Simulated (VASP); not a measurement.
**Vibrations of TaP: a test of the settings**

Aim: test the modes of TaP against the numerical settings. The starting structure is a computed structure from the Materials Project.

Method: Kohn-Sham DFT with plane waves and PAW; LDA, in VASP 6.6.1.

### Step 1. Starting point

The structure is tetragonal, space group I4_1md (No. 109). The conventional cell has a = 3.325 Å, b = 3.325 Å, c = 11.401 Å, α = 90.00°, β = 90.00°, γ = 90.00°. Nearest to Ta lie 6 P at 2.53 to 2.54 Å. Nearest to P lie 6 Ta at 2.53 to 2.54 Å. Farther neighbours are not listed.

### Step 2. Reference modes

The cell comes from a relaxation at this level, not shown (60.90 Å³).

INCAR reads:

```
SYSTEM = TaP
PREC = Accurate
ENCUT = 450
EDIFF = 1E-08
NELM = 100
ISMEAR = 0
SIGMA = 0.05
LREAL = .FALSE.
ALGO = Normal
GGA = CA
NBANDS = 22
LASPH = .TRUE.
LORBIT = 11
LWAVE = .FALSE.
LCHARG = .FALSE.
KPAR = 8
IBRION = 8
ISIF = 2
```

POSCAR reads:

```
TaP
1.0
    0.0000000000     -3.2932204812      0.0000000000
   -3.2932204812      0.0000000000      0.0000000000
    1.6466102406     -1.6466102406     -5.6149831095
Ta P
2 2
Direct
    0.7493673938      0.2506326062      0.5012652124
    0.4993673938      0.0006326062      0.0012652124
    0.1666345962      0.8333654038      0.6667308076
    0.9166345962      0.5833654038      0.1667308076
```

KPOINTS reads:

```
Automatic mesh
0
Gamma
10 10 10
0 0 0
```

Potentials, in the order of the species: Ta_pv and P (LDA family, release 64).

Launch:

```sh
$ mpirun -np 8 vasp_std
```

Output:

```text
[banner, memory and clock lines left out]
running    8 mpi-ranks, on    1 nodes
 distrk:  each k-point on    1 cores,    8 groups
 distr:  one band on    1 cores,    1 groups

 POSCAR found type information on POSCAR TaP
 POSCAR found :  2 types and       4 ions
|                                                                             |
|           W    W    AA    RRRRR   N    N  II  N    N   GGGG   !!!           |
|           W    W   A  A   R    R  NN   N  II  NN   N  G    G  !!!           |
|           W    W  A    A  R    R  N N  N  II  N N  N  G       !!!           |
|           W WW W  AAAAAA  RRRRR   N  N N  II  N  N N  G  GGG   !            |
|           WW  WW  A    A  R   R   N   NN  II  N   NN  G    G                |
|           W    W  A    A  R    R  N    N  II  N    N   GGGG   !!!           |
|                                                                             |
|     For optimal performance we recommend to set                             |
|       NCORE = 2 up to number-of-cores-per-socket                            |
|     NCORE specifies how many cores store one orbital (NPAR=cpu/NCORE).      |
|     This setting can greatly improve the performance of VASP for DFT.       |
|     The default, NCORE=1 might be grossly inefficient on modern             |
|     multi-core architectures or massively parallel machines. Do your        |
|     Unfortunately you need to use the default for GW and RPA                |
|     calculations (for HF NCORE is supported but not extensively tested      |
|     yet).                                                                   |
|                                                                             |

 LDA part: xc-table for (Slater(with rela. corr.)+CA(PZ))
 , standard interpolation
 POSCAR, INCAR and KPOINTS ok, starting setup
 FFT: planning ... GRIDC
 FFT: planning ... GRID_SOFT
 FFT: planning ... GRID
 WAVECAR not read
 entering main loop
       N       E                     dE             d eps       ncg     rms          rms(c)
DAV:   1     0.217607176521E+03    0.21761E+03   -0.15689E+04  4488   0.129E+03
DAV:   2    -0.342634782549E+02   -0.25187E+03   -0.24220E+03  5186   0.356E+02
DAV:   3    -0.437375811762E+02   -0.94741E+01   -0.92330E+01  5838   0.627E+01
DAV:   4    -0.438969595544E+02   -0.15938E+00   -0.15880E+00  5502   0.811E+00
DAV:   5    -0.439006571145E+02   -0.36976E-02   -0.36950E-02  5808   0.110E+00    0.268E+01
DAV:   6    -0.420109455173E+02    0.18897E+01   -0.57607E+00  5516   0.148E+01    0.121E+01
DAV:   7    -0.418937068083E+02    0.11724E+00   -0.51179E-01  6238   0.452E+00    0.347E+00
DAV:   8    -0.418731997863E+02    0.20507E-01   -0.44046E-02  5506   0.107E+00    0.258E-01
DAV:   9    -0.418727944542E+02    0.40533E-03   -0.33365E-03  5638   0.301E-01    0.131E-01
DAV:  10    -0.418727354332E+02    0.59021E-04   -0.36604E-04  5388   0.162E-01    0.281E-02
DAV:  11    -0.418727312896E+02    0.41436E-05   -0.17169E-05  5666   0.343E-02    0.168E-02
DAV:  12    -0.418727302876E+02    0.10019E-05   -0.67697E-06  5554   0.192E-02    0.327E-03
DAV:  13    -0.418727302279E+02    0.59702E-07   -0.42174E-07  5648   0.457E-03    0.884E-04
DAV:  14    -0.418727302300E+02   -0.20141E-08   -0.11042E-08  3812   0.863E-04
   1 F= -.41872730E+02 E0= -.41872369E+02  d E =-.722787E-03
 Linear response reoptimize wavefunctions to high precision
DAV:   1    -0.418727302285E+02    0.14170E-08   -0.56040E-09  4642   0.625E-04
DAV:   2    -0.418727302286E+02   -0.68212E-10   -0.43845E-10  3552   0.175E-04
 Linear response DOF=           6
 Linear response progress:
  Degree of freedom:   1/  6
       N       E                     dE             d eps       ncg     rms          rms(c)
RMM:   1    -0.146722903352E+00   -0.14672E+00    0.11974E+01 12491   0.237E+01
RMM:   2    -0.178659370872E+00   -0.31936E-01   -0.40738E-02 19589   0.144E+00    0.122E-01
RMM:   3    -0.178598117727E+00    0.61253E-04   -0.48190E-03 23178   0.265E-01    0.670E-02
RMM:   4    -0.178243256942E+00    0.35486E-03   -0.40003E-04 24939   0.101E-01    0.195E-02
RMM:   5    -0.178153380999E+00    0.89876E-04   -0.42069E-05 25825   0.242E-02    0.907E-03
RMM:   6    -0.178094141879E+00    0.59239E-04   -0.72182E-06 24673   0.916E-03    0.803E-04
RMM:   7    -0.178094190914E+00   -0.49035E-07   -0.22014E-06 26012   0.324E-03    0.442E-04
RMM:   8    -0.178095075724E+00   -0.88481E-06   -0.11281E-06 25450   0.140E-03    0.260E-04
RMM:   9    -0.178096008251E+00   -0.93253E-06   -0.61337E-07 24930   0.824E-04    0.977E-05
RMM:  10    -0.178096272862E+00   -0.26461E-06   -0.31428E-07 26143   0.457E-04    0.269E-05
RMM:  11    -0.178096400582E+00   -0.12772E-06   -0.17916E-07 26119   0.280E-04    0.142E-05
RMM:  12    -0.178096479759E+00   -0.79177E-07   -0.11310E-07 25182   0.200E-04    0.862E-06
RMM:  13    -0.178096596666E+00   -0.11691E-06   -0.74453E-08 24493   0.157E-04    0.379E-06
RMM:  14    -0.178096547219E+00    0.49447E-07   -0.47178E-08 24371   0.119E-04    0.469E-06
RMM:  15    -0.178096573516E+00   -0.26297E-07   -0.35094E-08 25634   0.952E-05    0.281E-06
RMM:  16    -0.178096590056E+00   -0.16540E-07   -0.27672E-08 27193   0.824E-05    0.165E-06
RMM:  17    -0.178096607859E+00   -0.17803E-07   -0.24103E-08 26839   0.741E-05    0.369E-07
[...]
RMM:   1    -0.171348208128E+00   -0.17135E+00    0.13025E+01  7614   0.243E+01
RMM:   2    -0.205501616909E+00   -0.34153E-01   -0.47565E-02 11889   0.154E+00    0.147E-01
RMM:   3    -0.205215127283E+00    0.28649E-03   -0.63370E-03 14034   0.313E-01    0.850E-02
RMM:   4    -0.204964227220E+00    0.25090E-03   -0.75197E-04 15220   0.117E-01    0.516E-02
RMM:   5    -0.204741650664E+00    0.22258E-03   -0.21949E-04 15075   0.555E-02    0.225E-02
RMM:   6    -0.204690189654E+00    0.51461E-04   -0.48632E-05 15328   0.225E-02    0.134E-02
RMM:   7    -0.204625579433E+00    0.64610E-04   -0.94550E-06 15932   0.122E-02    0.261E-03
RMM:   8    -0.204624383009E+00    0.11964E-05   -0.49011E-06 14287   0.624E-03    0.893E-04
RMM:   9    -0.204621470125E+00    0.29129E-05   -0.26604E-07 15234   0.231E-03    0.318E-04
RMM:  10    -0.204621291498E+00    0.17863E-06   -0.10607E-06 16163   0.103E-03    0.163E-04
RMM:  11    -0.204621611329E+00   -0.31983E-06   -0.87155E-07 16227   0.491E-04    0.494E-05
RMM:  12    -0.204621747475E+00   -0.13615E-06   -0.53042E-07 15299   0.341E-04    0.261E-05
RMM:  13    -0.204621801400E+00   -0.53925E-07   -0.38316E-07 15681   0.211E-04    0.122E-05
RMM:  14    -0.204621881421E+00   -0.80020E-07   -0.24263E-07 16340   0.156E-04    0.463E-06
RMM:  15    -0.204621849192E+00    0.32229E-07   -0.20950E-07 15369   0.118E-04    0.486E-06
RMM:  16    -0.204621858023E+00   -0.88319E-08   -0.13669E-07 16420   0.953E-05    0.456E-06
RMM:  17    -0.204621834875E+00    0.23149E-07   -0.98086E-08 15997   0.841E-05    0.772E-06
RMM:  18    -0.204621906996E+00   -0.72121E-07   -0.74165E-08 15157   0.849E-05    0.228E-06
RMM:  19    -0.204621901441E+00    0.55552E-08   -0.55829E-08 17191   0.711E-05    0.137E-06
 first order change of Fermi-energy  -0.14243E+00
 force on displaced ion       1 direction 3 :  -0.000   0.000 -18.893
 Linear response progress:
  Degree of freedom:   4/  6
       N       E                     dE             d eps       ncg     rms          rms(c)
RMM:   1    -0.481556499186E-01   -0.48156E-01    0.30250E-02 28117   0.137E+00
RMM:   2    -0.468947948392E-01    0.12609E-02   -0.24769E-03 20866   0.259E-01    0.117E-01
RMM:   3    -0.470661661779E-01   -0.17137E-03   -0.43181E-04 21063   0.102E-01    0.614E-02
RMM:   4    -0.473749258566E-01   -0.30876E-03   -0.20346E-04 21783   0.622E-02    0.175E-02
RMM:   5    -0.473655888252E-01    0.93370E-05   -0.18809E-05 22319   0.226E-02    0.471E-03
RMM:   6    -0.473736037894E-01   -0.80150E-05   -0.21992E-06 21953   0.609E-03    0.312E-03
RMM:   7    -0.473704811616E-01    0.31226E-05   -0.33805E-07 23163   0.233E-03    0.479E-04
RMM:   8    -0.473724768146E-01   -0.19957E-05   -0.93438E-08 23643   0.716E-04    0.275E-04
RMM:   9    -0.473729285661E-01   -0.45175E-06    0.11004E-08 23665   0.275E-04    0.489E-05
RMM:  10    -0.473728674783E-01    0.61088E-07    0.55751E-08 23544   0.958E-05    0.322E-05
RMM:  11    -0.473726634651E-01    0.20401E-06   -0.13757E-08 24115   0.600E-05    0.114E-05
RMM:  12    -0.473726747347E-01   -0.11270E-07   -0.37936E-08 23996   0.361E-05    0.398E-06
RMM:  13    -0.473726876360E-01   -0.12901E-07   -0.15342E-08 22797   0.296E-05    0.334E-06
RMM:  14    -0.473726819147E-01    0.57213E-08   -0.10657E-08 21511   0.276E-05    0.524E-07
 first order change of Fermi-energy   0.21942E-05
 force on displaced ion       3 direction 1 : -11.283  -0.000  -0.000
 Linear response progress:
  Degree of freedom:   5/  6
       N       E                     dE             d eps       ncg     rms          rms(c)
RMM:   1    -0.505477273450E-01   -0.50548E-01    0.35841E-02 27938   0.150E+00
RMM:   2    -0.498836593840E-01    0.66407E-03   -0.31506E-03 20718   0.301E-01    0.177E-01
RMM:   3    -0.499919211405E-01   -0.10826E-03   -0.10057E-03 20969   0.150E-01    0.860E-02
RMM:   4    -0.504745101541E-01   -0.48259E-03   -0.45760E-04 22557   0.926E-02    0.254E-02
RMM:   5    -0.504476048108E-01    0.26905E-04   -0.39778E-05 22383   0.335E-02    0.661E-03
RMM:   6    -0.504783491869E-01   -0.30744E-04   -0.54469E-06 21848   0.110E-02    0.462E-03
RMM:   7    -0.504734473111E-01    0.49019E-05   -0.39057E-07 23298   0.387E-03    0.945E-04
RMM:   8    -0.504723308076E-01    0.11165E-05   -0.12624E-07 22298   0.120E-03    0.591E-04
RMM:   9    -0.504737285569E-01   -0.13977E-05    0.77284E-08 23425   0.452E-04    0.954E-05
RMM:  10    -0.504736509847E-01    0.77572E-07    0.44922E-08 23444   0.153E-04    0.719E-05
RMM:  11    -0.504733078660E-01    0.34312E-06    0.14191E-08 24127   0.837E-05    0.433E-05
RMM:  12    -0.504732252984E-01    0.82568E-07   -0.24417E-08 23580   0.513E-05    0.572E-06
RMM:  13    -0.504732852279E-01   -0.59930E-07   -0.13351E-08 24869   0.356E-05    0.937E-06
RMM:  14    -0.504732747081E-01    0.10520E-07    0.61414E-09 24134   0.289E-05    0.731E-07
RMM:  15    -0.504732686732E-01    0.60349E-08   -0.37875E-09 20152   0.271E-05    0.686E-07
 first order change of Fermi-energy   0.25486E-04
 force on displaced ion       3 direction 2 :   0.000 -14.280   0.001
 Linear response progress:
  Degree of freedom:   6/  6
       N       E                     dE             d eps       ncg     rms          rms(c)
RMM:   1    -0.636053529580E-01   -0.63605E-01    0.60020E-02 18205   0.149E+00
RMM:   2    -0.614970937556E-01    0.21083E-02   -0.33670E-03 12554   0.329E-01    0.248E-01
RMM:   3    -0.614801834564E-01    0.16910E-04   -0.14869E-03 13398   0.182E-01    0.181E-01
RMM:   4    -0.614646018536E-01    0.15582E-04   -0.23935E-04 12771   0.787E-02    0.110E-01
RMM:   5    -0.616445531539E-01   -0.17995E-03   -0.63317E-05 13498   0.387E-02    0.872E-03
RMM:   6    -0.616237139453E-01    0.20839E-04   -0.77880E-06 12889   0.118E-02    0.480E-03
RMM:   7    -0.616095539376E-01    0.14160E-04   -0.11302E-06 14305   0.470E-03    0.146E-03
RMM:   8    -0.616122012929E-01   -0.26474E-05   -0.97497E-08 13533   0.141E-03    0.688E-04
RMM:   9    -0.616118796020E-01    0.32169E-06    0.16501E-07 14486   0.505E-04    0.136E-04
RMM:  10    -0.616120598856E-01   -0.18028E-06    0.52995E-08 14054   0.187E-04    0.660E-05
RMM:  11    -0.616120995638E-01   -0.39678E-07    0.23374E-08 14942   0.781E-05    0.134E-05
RMM:  12    -0.616120868222E-01    0.12742E-07   -0.21749E-08 14257   0.429E-05    0.759E-06
RMM:  13    -0.616120809523E-01    0.58699E-08   -0.25838E-08 15026   0.333E-05    0.138E-06
 first order change of Fermi-energy   0.14455E+00
 force on displaced ion       3 direction 3 :  -0.000  -0.000 -16.602
 Linear response finished
```

The job ended after 5.6 min (8 MPI ranks of Intel Xeon Platinum 8375C at 2.90GHz (Ice Lake), shared host; peak memory 5.4 GiB).

The logs omit lines about the potential files and the build; timing stands in the text.

[end of part 1 of 3]

[Lines on the potential files, build, host, timing and source positions are cut from VASP's logs without a mark.]

[Logs are printed without paths, hosts, clocks, repeated set-up lines and the standing remarks that a program may print on its own settings, such as how far it seeks lower states.]

[Hosts, paths, dates, database ids (printed as entryN), source tags and the programs' standing remarks are cut or masked in the printed files.]
